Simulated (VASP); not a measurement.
# SrNi2As2 (I4/mmm) in VASP: further runs, part 2 of 2

VASP 6.6.1. Earlier steps stand in the parts before.

**5. Single point, PBEsol (18.15 Å³/atom)**

This run uses another cell than the first one, of 18.15 Å³/atom.

File INCAR:

```
ALGO = Fast ; EDIFF = 1E-7
ENCUT = 520 ; GGA = PS
ISIF = 2 ; ISMEAR = 0
LASPH = T ; LCHARG = F
LREAL = F ; LWAVE = F
NBANDS = 28 ; NELM = 80
PREC = Accurate ; SIGMA = 0.1
```

File KPOINTS:

```
k-points
0
Gamma
  12 12 12
```

File POSCAR:

```
SrNi2As2
1.0
   -2.0582253584      2.0582253584      5.3565734648
    2.0582253584     -2.0582253584      5.3565734648
    2.0582253584      2.0582253584     -5.3565734648
Sr Ni As
1 2 2
Direct
    0.0000000000      0.0000000000      0.0000000000
    0.7500000000      0.2500000000      0.5000000000
    0.2500000000      0.7500000000      0.5000000000
    0.6438852005      0.6438852005      0.0000000000
    0.3561147995      0.3561147995      0.0000000000
```

Potentials or basis: VASP PAW PBE potentials, release 64 (Sr_sv, Ni, As).

Started as:

```console
cat potpaw_PBE.64/Sr_sv/POTCAR potpaw_PBE.64/Ni/POTCAR potpaw_PBE.64/As/POTCAR > POTCAR
mpirun -np 1 vasp_std > vasp.out
```

OUTCAR:

```text
EDIFF = 1E-7
   ENCUT = 520
   GGA = PS
   ISIF = 2
   ISMEAR = 0
   LASPH = T
   LREAL = F
   NELM = 80
   PREC = Accurate

 ion  position               nearest neighbor table
   1  0.000  0.000  0.000-   4 3.29   4 3.29   4 3.29   5 3.29   4 3.29   5 3.29   5 3.29   5 3.29
                             2 3.38   3 3.38   2 3.38   3 3.38   2 3.38   2 3.38   3 3.38   3 3.38
   2  0.750  0.250  0.500-   5 2.35   4 2.35   5 2.35   4 2.35   3 2.91   3 2.91   3 2.91   3 2.91
                             1 3.38   1 3.38   1 3.38   1 3.38
   3  0.250  0.750  0.500-   5 2.35   4 2.35   5 2.35   4 2.35   2 2.91   2 2.91   2 2.91   2 2.91
                             1 3.38   1 3.38   1 3.38   1 3.38
   4  0.644  0.644  0.000-   3 2.35   2 2.35   2 2.35   3 2.35   1 3.29   1 3.29   1 3.29   1 3.29
                             1 3.82
   5  0.356  0.356  0.000-   2 2.35   3 2.35   3 2.35   2 2.35   1 3.29   1 3.29   1 3.29   1 3.29
                             1 3.82

  LATTYP: Found a body centered tetragonal cell.
 ALAT       =     4.1164507168
 C/A-ratio  =     2.6025203911

  Lattice vectors:

 A1 = (  -2.0582253584,   2.0582253584,   5.3565734648)
 A2 = (   2.0582253584,  -2.0582253584,   5.3565734648)
 A3 = (   2.0582253584,   2.0582253584,  -5.3565734648)

Analysis of symmetry for initial positions (statically):
=====================================================================
 Subroutine PRICEL returns:
 Original cell was already a primitive cell.

 Routine SETGRP: Setting up the symmetry group for a
 body centered tetragonal supercell.

 Subroutine GETGRP returns: Found 16 space group operations
 (whereof 16 operations were pure point group operations)
 out of a pool of 16 trial point group operations.

The static configuration has the point symmetry D_4h.

Analysis of symmetry for dynamics (positions and initial velocities):
=====================================================================
 Subroutine PRICEL returns:
 Original cell was already a primitive cell.

 Routine SETGRP: Setting up the symmetry group for a
 body centered tetragonal supercell.

 Subroutine GETGRP returns: Found 16 space group operations
 (whereof 16 operations were pure point group operations)
 out of a pool of 16 trial point group operations.

The dynamic configuration has the point symmetry D_4h.

 Subroutine INISYM returns: Found 16 space group operations
 (whereof 16 operations are pure point group operations),
 and found     1 'primitive' translations

----------------------------------------------------------------------------------------

                                     Primitive cell

  volume of cell :      90.7680

  direct lattice vectors                    reciprocal lattice vectors
    -2.058225358  2.058225358  5.356573465     0.000000000  0.242927723  0.093343254
     2.058225358 -2.058225358  5.356573465     0.242927723  0.000000000  0.093343254
     2.058225358  2.058225358 -5.356573465     0.242927723  0.242927723  0.000000000

  length of vectors
     6.096348295  6.096348295  6.096348295     0.260243812  0.260243812  0.343551681

  position of ions in fractional coordinates (direct lattice)
     0.000000000  0.000000000  0.000000000
     0.750000000  0.250000000  0.500000000
     0.250000000  0.750000000  0.500000000
     0.643885201  0.643885201  0.000000000
     0.356114799  0.356114799  0.000000000

  ion indices of the primitive-cell ions
   primitive index   ion index
[... 31 lines left out ...]

 Following reciprocal coordinates:
            Coordinates               Weight
  0.000000  0.000000  0.000000      1.000000
  0.083333  0.000000  0.000000      8.000000
  0.166667  0.000000 -0.000000      8.000000
  0.250000  0.000000 -0.000000      8.000000
  0.333333  0.000000  0.000000      8.000000
  0.416667  0.000000  0.000000      8.000000
[... 16 lines left out ...]
  0.500000  0.166667 -0.000000     16.000000
 -0.416667  0.166667  0.000000     16.000000
 [... further k-points ...]
   k-points           NKPTS =    163   k-points in BZ     NKDIM =    163   number of bands    NBANDS=     28
   number of dos      NEDOS =    301   number of ions     NIONS =      5
   total plane-waves  NPLWV = 110592
   dimension x,y,z NGX =    48 NGY =   48 NGZ =   48
   dimension x,y,z NGXF=    96 NGYF=   96 NGZF=   96
   ions per type =               1   2   2
   NGX,Y,Z   is equivalent  to a cutoff of  13.09, 13.09, 13.09 a.u.
   NGXF,Y,Z  is equivalent  to a cutoff of  26.18, 26.18, 26.18 a.u.
 SYSTEM =  unknown system
   PREC   = accura    normal or accurate (medium, high low for compatibility)
   ISTART =      0    job   : 0-new  1-cont  2-samecut
   ICHARG =      2    charge: 1-file 2-atom 10-const
   ISPIN  =      1    spin polarized calculation?
   LNONCOLLINEAR =      F non collinear calculations
   LSORBIT =      F    spin-orbit coupling
   LASPH  =      T    aspherical Exc in radial PAW
   ENCUT  =  520.0 eV  38.22 Ry    6.18 a.u.  11.34 11.34 11.34*2*pi/ulx,y,z
   NELM   =     80;   NELMIN=  2; NELMDL= -5     # of ELM steps
   EDIFF  = 0.1E-06   stopping-criterion for ELM
   LREAL  =      F    real-space projection
   EDIFFG = 0.1E-05   stopping-criterion for IOM
   NSW    =      0    number of steps for IOM
   IBRION =     -1    ionic relax: 0-MD 1-quasi-New 2-CG
   NFREE  =      0    steps in history (QN), initial steepest desc. (CG)
   ISIF   =      2    stress and relaxation
   ISYM   =      2    0-nonsym 1-usesym 2-fastsym
   POTIM  = 0.5000    time-step for ionic-motion
   TEBEG  =    0.0;   TEEND  =   0.0 temperature during run
   PSTRESS=    0.0 pullay stress
   NELECT =      40.0000    total number of electrons
   NUPDOWN=      -1.0000    fix difference up-down
   EMIN   =  10.00;   EMAX   =-10.00  energy-range for DOS
   EFERMI =   0.00;   METHOD = LEGACY
   ISMEAR =     0;   SIGMA  =   0.10  broadening in eV -4-tet -1-fermi 0-gaus
   EFERMI_NEDOS =   21; number of points for ismear=-14 and -15
   IALGO  =     68    algorithm
   IMIX   =      4    mixing-type and parameters
     AMIX     =   0.40;   BMIX     =  1.00
     AMIX_MAG =   1.60;   BMIX_MAG =  1.00
  volume/ion in A,a.u.               =      18.15       122.51
  Fermi-wavevector in a.u.,A,eV,Ry     =   1.245806  2.354233 21.116696  1.552033
  Thomas-Fermi vector in A             =   2.380012
   LORBIT       =      0    0 simple, 1 ext, 2 COOP (PROOUT), +10 PAW based schemes
   GGA     = PS    functional components
   LHFCALC =     F    Hartree Fock is set to
   AEXX    =    0.0000 exact exchange contribution
   IVDW    =     0    specifies the selected vdW correction
   LEPSILON=     F    determine dielectric tensor
   LRPA    =     F    only Hartree local field effects (RPA)
 non-spin polarized calculation
 RMM-DIIS sequential band-by-band and
 Gauss-broadening in eV      SIGMA  =   0.10
  energy-cutoff  :      520.00
  volume of cell :       90.77
 maximum number of plane-waves:      2462
 NGX is ok and might be reduce to    48
   NGX = 23   NGY = 23   NGZ = 23

 number of electron      39.9999999 magnetization

 Free energy of the ion-electron system (eV)
  ---------------------------------------------------
  ext. energy  EPLUGINS =         0.00000000
  ---------------------------------------------------
  free energy    TOTEN  =       -27.81676611 eV

  energy without entropy =      -27.80033519  energy(sigma->0) =      -27.80855065

 E-fermi :   5.9642     XC(G=0): -10.8949

 val. band max:        5.9632844709   @ k =  -0.1667   0.1667   0.1667
 cond. band min:       5.9655501574   @ k =   0.4167   0.0000   0.0000
 fundamental gap:      0.0022656865
 Fermi energy:         5.9641952574

 k-point     1 :       0.0000    0.0000    0.0000
  band No.  band energies     occupation
      1     -29.1087      2.00000
      2     -11.2181      2.00000
      3     -11.1544      2.00000
      4     -11.1544      2.00000
      5      -6.8618      2.00000
      6      -4.5048      2.00000
[... 733 lines left out ...]
     27      11.1781      0.00000
     28      11.3456      0.00000

 [... further k-points ...]
[... 5 lines left out ...]
  --------------------------------------------------------------------------------------
  -------------------------------------------------------------------------------------
  Total       -1.3644749     -1.3644749     -1.4723620      0.0000000     -0.0000000     -0.0000000
  in kB      -24.0848106    -24.0848106    -25.9891626      0.0000000     -0.0000000     -0.0000000
  external PRESSURE =     -24.7195946 kB  Pullay stress =       0.0000000 kB

 VOLUME and BASIS-vectors are now :
 -----------------------------------------------------------------------------
  energy-cutoff  :      520.00
  volume of cell :       90.77
      direct lattice vectors                 reciprocal lattice vectors
    -2.058225358  2.058225358  5.356573465     0.000000000  0.242927723  0.093343254
     2.058225358 -2.058225358  5.356573465     0.242927723  0.000000000  0.093343254
     2.058225358  2.058225358 -5.356573465     0.242927723  0.242927723  0.000000000

 POSITION                                       TOTAL-FORCE (eV/Angst)
 -----------------------------------------------------------------------------------
      0.00000      0.00000      0.00000        -0.000000     -0.000000     -0.000000
     -0.00000      2.05823      2.67829        -0.000000     -0.000000     -0.000000
      2.05823     -0.00000      2.67829        -0.000000     -0.000000     -0.000000
      0.00000      0.00000      6.89804         0.000000      0.000000     -0.030042
      0.00000      0.00000      3.81511         0.000000      0.000000      0.030042
 -----------------------------------------------------------------------------------
    total drift:                                0.000000     -0.000000      0.000000

  FREE ENERGIE OF THE ION-ELECTRON SYSTEM (eV)
  ---------------------------------------------------
  free  energy   TOTEN  =       -27.8167661126 eV

  energy  without entropy=      -27.8003351916  energy(sigma->0) =      -27.80855065
```

stdout:

```text
[... 60 lines left out ...]
 num prob  num prob  num prob  num prob  num prob  num prob  num prob  num prob  num prob  num prob  num prob  num prob  num prob  num prob  num prob  num prob  num prob  num prob  num prob  num prob  num prob  num prob  num prob  num prob  num prob  num prob  num prob  num prob  num prob  num prob  num prob  num prob  num prob  num prob  num prob  num prob
```

Run time: 24 min. Hardware: 1 thread of Intel Xeon Platinum 8259CL at 2.50GHz (Skylake/Cascade Lake), shared host; peak memory 0.64 GiB.

Results:

```yaml
Free_energy: -27.8168 eV
Pressure: -2.5 GPa
Largest_force: 0.030 eV/Å
Band_gap_on_the_k_mesh: zero (bands 20 and 21 overlap by 1.75 eV)
```

Forces on the atoms (eV/Å):
```
Sr   0.000  0.000  0.000
Ni   0.000  0.000  0.000
Ni   0.000  0.000  0.000
As   0.000  0.000 -0.030
As   0.000  0.000  0.030
```

Levels at points of the mesh, in eV from the Fermi level:
```
           k point  band 17  band 18  band 19  band 20  band 21  band 22  band 23  band 24
(0.00, 0.00, 0.00)    -1.27    -1.27    -0.90     0.75     1.30     1.30     2.57     2.83
(0.50, 0.00, 0.00)    -1.66    -1.41     0.03     0.46     0.69     0.93     2.49     3.35
(0.50, 0.50, 0.00)    -1.57    -1.38    -1.32    -0.74    -0.71    -0.36     3.54     4.40
(0.50, 0.50, 0.50)    -1.14    -0.90     0.00     0.19     0.95     1.90     1.90     1.99
```

Caveat: the PAW data sets were made with another functional, which shifts forces and pressure a little. Spin polarisation is off, so any magnetic state and its effect on volume and gap are missing.

**6. Summary**

| cell | further INCAR settings | gap on the mesh (eV) | pressure (GPa) | largest force (eV/Å) |
| --- | --- | --- | --- | --- |
| a = 5.840 Å, angles 138.8, 138.8, 59.7°, 5 atoms, atomic positions A | ALGO = Fast; EDIFF = 1e-06; NBANDS = 28 | none | 0.5 | 0.03 |
| a = 5.840 Å, angles 138.8, 138.8, 59.7°, 5 atoms, atomic positions A | ALGO = Fast; EDIFF = 1e-07; NBANDS = 28 | none | 0.4 | 0.03 |
| a = 5.937 Å, angles 139.3, 139.3, 58.9°, 5 atoms, atomic positions B | ALGO = Fast; EDIFF = 1e-06; NBANDS = 28 | none | -1.5 | 0.04 |
| a = 6.096 Å, angles 140.5, 140.5, 57.0°, 5 atoms, atomic positions C | ALGO = Fast; EDIFF = 1e-07; NBANDS = 28 | none | -2.5 | 0.03 |

Alike in all rows: task single point; level PBEsol; potentials or basis VASP PAW PBE potentials, release 64 (Sr_sv, Ni, As); no spin polarisation; k mesh 12 × 12 × 12; cutoff (eV) 520; smearing gaussian 0.1 eV.

Caveats: the PAW data sets were made with another functional, which shifts forces and pressure a little.

Absolute energies hang on the potentials; compare differences alone.
